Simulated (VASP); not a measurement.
# Band-edge properties of CdCl2, part 8 of 10

Aim: the gap of CdCl2, the masses at its band edges and their response to strain. The start is a computed cell from the Materials Project.

VASP 6.6.1, plane waves and PAW; the level of theory is named at each step.

So far. Step 12 (Bands of the strained cell, strain hydrostatic 0.5 %): The run ends at a pressure of -0.66 GPa, with forces up to 5.1e-4 eV/Å. Step 14 (Bands of the strained cell, strain along x -0.5 %): The run ends at a pressure of -0.46 GPa, with forces up to 2.7e-4 eV/Å.

### 16. Bands of the strained cell, strain along x 0.5 %

Level of this step: PBEsol; plane waves and PAW (Cd, Cl) (VASP).

INCAR reads:

```
SYSTEM = CdCl2
PREC = Accurate
ENCUT = 400
EDIFF = 1E-06
NELM = 100
ISMEAR = 0
SIGMA = 0.02
LREAL = .FALSE.
ALGO = Normal
GGA = PS
NBANDS = 26
LORBIT = 11
LWAVE = .FALSE.
LCHARG = .FALSE.
KPAR = 4
ISIF = 2
```

POSCAR reads:

```
CdCl2
1.0
    4.0974613800      0.0000000000      0.0000000000
    0.0000000000      4.0770760000      0.0000000000
    0.0000000000      0.0000000000      5.3465560000
Cd Cl
1 2
Direct
    0.5000000000      0.5000000000      0.4992112845
    0.0000000000      0.5000000000      0.2368515554
    0.5000000000      0.0000000000      0.7639371600
```

KPOINTS reads:

```
Automatic mesh
0
Gamma
8 8 6
0 0 0
```

KPOINTS_OPT reads:

```
Line mode
16
Line-mode
Reciprocal
  0.00000000   0.00000000   0.00000000 GAMMA
  0.00000000  -0.50000000   0.00000000 X

  0.00000000  -0.50000000   0.00000000 X
 -0.50000000  -0.50000000   0.00000000 S

 -0.50000000  -0.50000000   0.00000000 S
 -0.50000000   0.00000000   0.00000000 Y

 -0.50000000   0.00000000   0.00000000 Y
  0.00000000   0.00000000   0.00000000 GAMMA

  0.00000000   0.00000000   0.00000000 GAMMA
  0.00000000   0.00000000  -0.50000000 Z

  0.00000000   0.00000000  -0.50000000 Z
  0.00000000  -0.50000000  -0.50000000 U

  0.00000000  -0.50000000  -0.50000000 U
 -0.50000000  -0.50000000  -0.50000000 R

 -0.50000000  -0.50000000  -0.50000000 R
 -0.50000000   0.00000000  -0.50000000 T

 -0.50000000   0.00000000  -0.50000000 T
  0.00000000   0.00000000  -0.50000000 Z

 -0.50000000   0.00000000   0.00000000 Y
 -0.50000000   0.00000000  -0.50000000 T

  0.00000000  -0.50000000  -0.50000000 U
  0.00000000  -0.50000000   0.00000000 X

 -0.50000000  -0.50000000   0.00000000 S
 -0.50000000  -0.50000000  -0.50000000 R
```

The projector-augmented-wave data sets are Cd and Cl (PBE family, release 64).

On the command line:

```console
$ mpirun -np 4 vasp_std
```

The program printed:

```text
[... set-up lines as in an earlier step ...]
 entering main loop
       N       E                     dE             d eps       ncg     rms          rms(c)
DAV:   1     0.152777484340E+03    0.15278E+03   -0.10372E+04  5248   0.717E+02
DAV:   2     0.365218713313E+00   -0.15241E+03   -0.14606E+03  6274   0.208E+02
DAV:   3    -0.875870345732E+01   -0.91239E+01   -0.90836E+01  6454   0.519E+01
DAV:   4    -0.884304960234E+01   -0.84346E-01   -0.84324E-01  6372   0.517E+00
[...]
DAV:  12    -0.815970826673E+01   -0.37484E-04   -0.35975E-05  5616   0.309E-02    0.632E-03
DAV:  13    -0.815971180531E+01   -0.35386E-05   -0.44016E-06  6346   0.148E-02    0.698E-03
DAV:  14    -0.815971270130E+01   -0.89600E-06   -0.96836E-07  4814   0.548E-03
   1 F= -.81597127E+01 E0= -.81597127E+01  d E =-.986545E-33
 Start KPOINTS_OPT (optional k-point list driver)
k-point batch [1-100\192]
       N       E                     dE             ncg
DAV:   1    -0.833765956609E+03   -0.45515E+05     5240
DAV:   2    -0.160842411754E+05   -0.15250E+05     6250
DAV:   3    -0.169905906883E+05   -0.90635E+03     6478
DAV:   4    -0.169991114554E+05   -0.85208E+01     6330
DAV:   5    -0.169992427213E+05   -0.13127E+00     6522
DAV:   6    -0.169992453583E+05   -0.26370E-02     6394
DAV:   7    -0.169992454171E+05   -0.58787E-04     6486
DAV:   8    -0.169992454183E+05   -0.11853E-05     4622
DAV:   9    -0.169992454185E+05   -0.17529E-06     4070
k-point batch [101-192\192]
       N       E                     dE             ncg
DAV:   1     0.390869309421E+04   -0.62779E+05     4840
DAV:   2    -0.990220619214E+04   -0.13811E+05     5814
DAV:   3    -0.106998400925E+05   -0.79763E+03     5866
DAV:   4    -0.107072406220E+05   -0.74005E+01     6132
DAV:   5    -0.107073561417E+05   -0.11552E+00     6068
DAV:   6    -0.107073584877E+05   -0.23461E-02     6082
DAV:   7    -0.107073585402E+05   -0.52427E-04     6006
DAV:   8    -0.107073585412E+05   -0.10654E-05     4952
DAV:   9    -0.107073585414E+05   -0.14309E-06     4348
```

The job ended after 40 s (4 MPI ranks of Intel Xeon Platinum 8488C (Sapphire Rapids), shared host; peak memory 1.3 GiB).

Parts of OUTCAR (step 16):

```text
  Total       -0.4639918     -0.3772852     -0.1294179      0.0000000      0.0000000      0.0000000
  in kB       -8.3230614     -6.7677232     -2.3214921      0.0000000      0.0000000      0.0000000
  external PRESSURE =      -5.8040922 kB  Pullay stress =       0.0000000 kB

 POSITION                                       TOTAL-FORCE (eV/Angst)
 -----------------------------------------------------------------------------------
      2.04873      2.03854      2.66906         0.000000      0.000000      0.000640
      0.00000      2.03854      1.26634         0.000000      0.000000     -0.000263
      2.04873      0.00000      4.08443         0.000000      0.000000     -0.000376
 -----------------------------------------------------------------------------------
    total drift:                                0.000000      0.000000      0.000288

  FREE ENERGIE OF THE ION-ELECTRON SYSTEM (eV)
  ---------------------------------------------------
  free  energy   TOTEN  =        -8.1597127013 eV

  energy  without entropy=       -8.1597127013  energy(sigma->0) =       -8.15971270

[... 2 parts as in an earlier step ...]

[... 1 further part left out ...]
[key lines of the parts left out:]
E-fermi :  -1.3822
```

The run ends at a pressure of -0.58 GPa, with forces up to 6.4e-4 eV/Å.

### 17. Strained cell, atoms relaxed

Changes to INCAR since step 16:

```diff
@@ -10,3 +10,3 @@
 GGA = PS
-NBANDS = 26
+NBANDS = 19
 LORBIT = 11
@@ -15,2 +15,5 @@
 KPAR = 4
+IBRION = 2
+NSW = 30
 ISIF = 2
+EDIFFG = -0.003
```

POSCAR reads:

```
CdCl2
1.0
    4.0770760000      0.0000000000      0.0000000000
    0.0000000000      4.0566906200      0.0000000000
    0.0000000000      0.0000000000      5.3465560000
Cd Cl
1 2
Direct
    0.5000000000      0.5000000000      0.5000000000
    0.0000000000      0.5000000000      0.2354569280
    0.5000000000      0.0000000000      0.7645430720
```

KPOINTS is that of step 16.

On the command line:

```console
$ mpirun -np 4 vasp_std
```

The program printed:

```text
[... set-up lines as in an earlier step ...]
 entering main loop
       N       E                     dE             d eps       ncg     rms          rms(c)
DAV:   1     0.158458176368E+03    0.15846E+03   -0.10860E+04  3808   0.983E+02
DAV:   2     0.113478569665E+01   -0.15732E+03   -0.15327E+03  4658   0.262E+02
DAV:   3    -0.873068694147E+01   -0.98655E+01   -0.98344E+01  4435   0.677E+01
DAV:   4    -0.883816632584E+01   -0.10748E+00   -0.10745E+00  4680   0.754E+00
[...]
DAV:  12    -0.816159031365E+01   -0.59222E-04   -0.65022E-05  4123   0.635E-02    0.558E-03
DAV:  13    -0.816159220321E+01   -0.18896E-05   -0.37959E-06  5012   0.204E-02    0.666E-03
DAV:  14    -0.816159314093E+01   -0.93772E-06   -0.11562E-06  3400   0.690E-03
   1 F= -.81615931E+01 E0= -.81615931E+01  d E =-.816159E+01
[...]
2 F= -.81617940E+01 E0= -.81617940E+01  d E =-.200866E-03
[...]
3 F= -.81618779E+01 E0= -.81618779E+01  d E =-.284715E-03
[...]
4 F= -.81618986E+01 E0= -.81618986E+01  d E =-.207080E-04
[...]
5 F= -.81619094E+01 E0= -.81619094E+01  d E =-.315467E-04
[...]
reached required accuracy - stopping structural energy minimisation
```

Wall time 33 s (4 MPI ranks); peak memory 0.96 GiB; 2 min of CPU time.

From OUTCAR (step 17):

```text
  Total       -0.3725609     -0.2844385     -0.1025203      0.0000000      0.0000000      0.0000000
  in kB       -6.7501438     -5.1535214     -1.8574872      0.0000000      0.0000000      0.0000000
  external PRESSURE =      -4.5870508 kB  Pullay stress =       0.0000000 kB

 POSITION                                       TOTAL-FORCE (eV/Angst)
 -----------------------------------------------------------------------------------
      2.03854      2.02835      2.66909         0.000000      0.000000      0.000372
      0.00000      2.02835      1.25562         0.000000      0.000000     -0.000216
      2.03854      0.00000      4.09512         0.000000      0.000000     -0.000156
 -----------------------------------------------------------------------------------
    total drift:                                0.000000      0.000000      0.000349

  FREE ENERGIE OF THE ION-ELECTRON SYSTEM (eV)
  ---------------------------------------------------
  free  energy   TOTEN  =        -8.1619094029 eV

  energy  without entropy=       -8.1619094029  energy(sigma->0) =       -8.16190940

[... 2 parts as in an earlier step ...]

[... 2 further parts left out ...]
[key lines of the parts left out:]
E-fermi :  -1.3129
```

### 18. Bands of the strained cell

Changes to INCAR since step 17:

```diff
@@ -10,3 +10,3 @@
 GGA = PS
-NBANDS = 19
+NBANDS = 26
 LORBIT = 11
@@ -15,5 +15,2 @@
 KPAR = 4
-IBRION = 2
-NSW = 30
 ISIF = 2
-EDIFFG = -0.003
```

POSCAR reads:

```
CdCl2
1.0
    4.0770760000      0.0000000000      0.0000000000
    0.0000000000      4.0566906200      0.0000000000
    0.0000000000      0.0000000000      5.3465560000
Cd Cl
1 2
Direct
    0.5000000000      0.5000000000      0.4992175662
    0.0000000000      0.5000000000      0.2348467005
    0.5000000000      0.0000000000      0.7659357333
```

KPOINTS is that of step 17.

KPOINTS_OPT is that of step 16.

On the command line:

```console
$ mpirun -np 4 vasp_std
```

The program printed:

```text
[... set-up lines as in an earlier step ...]
 entering main loop
       N       E                     dE             d eps       ncg     rms          rms(c)
DAV:   1     0.154445073543E+03    0.15445E+03   -0.10355E+04  5216   0.718E+02
DAV:   2     0.444326385061E+00   -0.15400E+03   -0.14764E+03  6184   0.209E+02
DAV:   3    -0.875510730239E+01   -0.91994E+01   -0.91581E+01  6432   0.523E+01
DAV:   4    -0.884113873752E+01   -0.86031E-01   -0.86009E-01  6460   0.520E+00
[...]
DAV:  12    -0.816190474726E+01   -0.35044E-04   -0.34232E-05  5640   0.301E-02    0.645E-03
DAV:  13    -0.816190817255E+01   -0.34253E-05   -0.43254E-06  6350   0.147E-02    0.691E-03
DAV:  14    -0.816190900464E+01   -0.83209E-06   -0.89019E-07  4882   0.518E-03
   1 F= -.81619090E+01 E0= -.81619090E+01  d E =-.318081E-31
 Start KPOINTS_OPT (optional k-point list driver)
k-point batch [1-100\192]
       N       E                     dE             ncg
DAV:   1    -0.513901533643E+03   -0.43832E+05     5232
DAV:   2    -0.159259371861E+05   -0.15412E+05     6322
DAV:   3    -0.168413053282E+05   -0.91537E+03     6450
DAV:   4    -0.168498183266E+05   -0.85130E+01     6318
DAV:   5    -0.168499482983E+05   -0.12997E+00     6576
DAV:   6    -0.168499509004E+05   -0.26021E-02     6324
DAV:   7    -0.168499509584E+05   -0.57986E-04     6520
DAV:   8    -0.168499509596E+05   -0.11592E-05     4730
DAV:   9    -0.168499509597E+05   -0.16993E-06     4102
k-point batch [101-192\192]
       N       E                     dE             ncg
DAV:   1     0.440571906500E+04   -0.61260E+05     4792
DAV:   2    -0.961760001807E+04   -0.14023E+05     5798
DAV:   3    -0.104282730530E+05   -0.81067E+03     5884
DAV:   4    -0.104358125112E+05   -0.75395E+01     6150
DAV:   5    -0.104359281580E+05   -0.11565E+00     6074
DAV:   6    -0.104359304776E+05   -0.23196E-02     6166
DAV:   7    -0.104359305290E+05   -0.51385E-04     6090
DAV:   8    -0.104359305300E+05   -0.10197E-05     4828
DAV:   9    -0.104359305301E+05   -0.14003E-06     4342
```

Run time: 39 s. Hardware: 4 MPI ranks; peak memory 1.3 GiB.

From OUTCAR (step 18):

```text
  Total       -0.3723439     -0.2855166     -0.0992525      0.0000000      0.0000000      0.0000000
  in kB       -6.7462127     -5.1730560     -1.7982795      0.0000000      0.0000000      0.0000000
  external PRESSURE =      -4.5725161 kB  Pullay stress =       0.0000000 kB

 POSITION                                       TOTAL-FORCE (eV/Angst)
 -----------------------------------------------------------------------------------
      2.03854      2.02835      2.66909         0.000000      0.000000      0.000234
      0.00000      2.02835      1.25562         0.000000      0.000000     -0.000281
      2.03854      0.00000      4.09512         0.000000      0.000000      0.000047
 -----------------------------------------------------------------------------------
    total drift:                                0.000000      0.000000      0.000041

  FREE ENERGIE OF THE ION-ELECTRON SYSTEM (eV)
  ---------------------------------------------------
  free  energy   TOTEN  =        -8.1619090046 eV

  energy  without entropy=       -8.1619090046  energy(sigma->0) =       -8.16190900

[... 2 parts as in an earlier step ...]

[... 1 further part left out ...]
[key lines of the parts left out:]
E-fermi :  -1.3117
```

Electronic bands along the path, in eV, zero at the valence-band top; v1 is the highest filled band, c1 the lowest empty one:

```tsv
point	v4	v3	v2	v1	c1	c2	c3	c4
Γ	-1.32	-0.07	-0.01	0.00	2.98	5.93	8.20	9.58
0.53 of the way	-1.13	-0.72	-0.44	-0.11	4.11	6.95	7.94	9.67
X	-1.03	-1.00	-0.89	-0.24	4.98	7.40	7.95	9.64
0.53 of the way	-1.38	-1.09	-1.07	-0.44	5.50	6.74	7.17	9.38
S	-1.28	-1.21	-1.21	-0.47	5.70	6.22	6.26	9.40
0.53 of the way	-1.38	-1.07	-1.06	-0.41	5.44	6.90	7.39	9.15
Y	-1.03	-1.02	-0.87	-0.23	5.00	7.43	7.95	9.65
0.47 of the way	-1.10	-0.72	-0.45	-0.10	4.12	6.94	7.94	9.70
Γ	-1.32	-0.07	-0.01	0.00	2.98	5.93	8.20	9.58
0.53 of the way	-1.19	-0.48	-0.16	-0.15	3.70	5.99	8.54	9.67
Z	-1.04	-0.79	-0.32	-0.31	4.40	5.84	9.18	9.68
0.53 of the way	-0.94	-0.49	-0.31	-0.28	4.45	7.00	8.17	9.21
U	-0.84	-0.40	-0.29	-0.24	4.27	7.38	8.55	8.81
0.47 of the way	-1.69	-0.74	-0.63	-0.40	5.29	7.72	8.00	9.32
R	-1.43	-1.42	-1.10	-0.73	6.20	7.55	7.59	10.06
0.47 of the way	-1.83	-0.84	-0.70	-0.45	5.51	7.77	7.87	9.45
T	-0.81	-0.41	-0.28	-0.23	4.31	7.38	8.50	8.83
0.47 of the way	-0.91	-0.50	-0.31	-0.27	4.47	6.96	8.17	9.23
Z	-1.04	-0.79	-0.32	-0.31	4.40	5.84	9.18	9.68
jump to Y	-1.03	-1.02	-0.87	-0.23	5.00	7.43	7.95	9.65
0.47 of the way	-0.85	-0.73	-0.59	-0.23	4.67	7.44	8.18	9.22
T	-0.81	-0.41	-0.28	-0.23	4.31	7.38	8.50	8.83
jump to U	-0.84	-0.40	-0.29	-0.24	4.27	7.38	8.55	8.81
0.53 of the way	-0.87	-0.72	-0.60	-0.24	4.65	7.43	8.20	9.20
X	-1.03	-1.00	-0.89	-0.24	4.98	7.40	7.95	9.64
jump to S	-1.28	-1.21	-1.21	-0.47	5.70	6.22	6.26	9.40
```

Of the projections kept (Cd, Cl), the largest for each band there; the rest of the weight can lie on other orbitals:

```tsv
point	v4	v3	v2	v1	c1	c2	c3	c4
Γ	Cl 0.86	Cl 0.89	Cl 0.91	Cl 0.91	Cd 0.54	Cd 0.87	Cd 0.88	Cd 0.80
X	Cl 0.93	Cl 0.83	Cl 0.80	Cl 0.97	Cd 0.54	Cl 0.68	Cd 0.65	Cd 0.83
S	Cl 0.90	Cl 0.91	Cl 0.92	Cl 1.00	Cd 0.65	Cd 0.69	Cd 0.69	Cd 0.70
Y	Cl 0.93	Cl 0.83	Cl 0.81	Cl 0.97	Cd 0.54	Cl 0.68	Cd 0.66	Cd 0.83
Γ	Cl 0.86	Cl 0.89	Cl 0.91	Cl 0.91	Cd 0.54	Cd 0.87	Cd 0.88	Cd 0.80
Z	Cl 0.84	Cl 0.85	Cl 0.92	Cl 0.92	Cl 0.55	Cd 0.64	Cd 0.85	Cd 0.51
```

For the least gap on mesh and path, step 8 gave 2.99 eV; this run, with strain along y -0.5 %, gives 2.98 eV.

### 19. Strained cell, atoms relaxed

Changes to INCAR since step 18:

```diff
@@ -10,3 +10,3 @@
 GGA = PS
-NBANDS = 26
+NBANDS = 19
 LORBIT = 11
@@ -15,2 +15,5 @@
 KPAR = 4
+IBRION = 2
+NSW = 30
 ISIF = 2
+EDIFFG = -0.003
```

POSCAR reads:

```
CdCl2
1.0
    4.0770760000      0.0000000000      0.0000000000
    0.0000000000      4.0974613800      0.0000000000
    0.0000000000      0.0000000000      5.3465560000
Cd Cl
1 2
Direct
    0.5000000000      0.5000000000      0.5000000000
    0.0000000000      0.5000000000      0.2354569280
    0.5000000000      0.0000000000      0.7645430720
```

KPOINTS is that of step 18.

On the command line:

```console
$ mpirun -np 4 vasp_std
```

The program printed:

```text
[... set-up lines as in an earlier step ...]
 entering main loop
       N       E                     dE             d eps       ncg     rms          rms(c)
DAV:   1     0.158374945209E+03    0.15837E+03   -0.10807E+04  3840   0.980E+02
DAV:   2     0.108745842067E+01   -0.15729E+03   -0.15303E+03  4652   0.262E+02
DAV:   3    -0.873839019412E+01   -0.98258E+01   -0.97958E+01  4441   0.675E+01
DAV:   4    -0.884461461563E+01   -0.10622E+00   -0.10619E+00  4645   0.743E+00
[...]
DAV:  12    -0.815940777751E+01   -0.61486E-04   -0.66850E-05  4087   0.633E-02    0.564E-03
DAV:  13    -0.815940949175E+01   -0.17142E-05   -0.32123E-06  4907   0.182E-02    0.632E-03
DAV:  14    -0.815941048060E+01   -0.98885E-06   -0.12234E-06  3394   0.705E-03
   1 F= -.81594105E+01 E0= -.81594105E+01  d E =-.815941E+01
[...]
2 F= -.81595946E+01 E0= -.81595946E+01  d E =-.184103E-03
[...]
3 F= -.81596811E+01 E0= -.81596811E+01  d E =-.270636E-03
[...]
4 F= -.81597018E+01 E0= -.81597018E+01  d E =-.207263E-04
[...]
5 F= -.81597129E+01 E0= -.81597129E+01  d E =-.318041E-04
[...]
reached required accuracy - stopping structural energy minimisation
```

The job ended after 35 s (4 MPI ranks; peak memory 0.98 GiB).

Parts of OUTCAR (step 19):

```text
  Total       -0.3759754     -0.4639008     -0.1255949      0.0000000      0.0000000      0.0000000
  in kB       -6.7442281     -8.3214284     -2.2529142      0.0000000      0.0000000      0.0000000
  external PRESSURE =      -5.7728569 kB  Pullay stress =       0.0000000 kB

 POSITION                                       TOTAL-FORCE (eV/Angst)
 -----------------------------------------------------------------------------------
      2.03854      2.04873      2.67750         0.000000      0.000000     -0.000759
      0.00000      2.04873      1.26212         0.000000      0.000000      0.000273
      2.03854      0.00000      4.08022         0.000000      0.000000      0.000486
 -----------------------------------------------------------------------------------
    total drift:                                0.000000      0.000000     -0.000559

  FREE ENERGIE OF THE ION-ELECTRON SYSTEM (eV)
  ---------------------------------------------------
  free  energy   TOTEN  =        -8.1597129210 eV

  energy  without entropy=       -8.1597129210  energy(sigma->0) =       -8.15971292

[... 2 parts as in an earlier step ...]

[... 2 further parts left out ...]
[key lines of the parts left out:]
E-fermi :  -1.3909
```

[end of part 8 of 10]

[Lines on the potential files, build, host, timing and source positions are cut from VASP's logs without a mark.]

[Logs are printed without paths, hosts, clocks, repeated set-up lines and the standing remarks that a program may print on its own settings, such as how far it seeks lower states.]

[Hosts, paths, dates, database ids (printed as entryN), source tags and the programs' standing remarks are cut or masked in the printed files.]

[In band tables of VASP the shares of atoms and orbitals are scaled to a sum of 1 inside the atoms' spheres.]
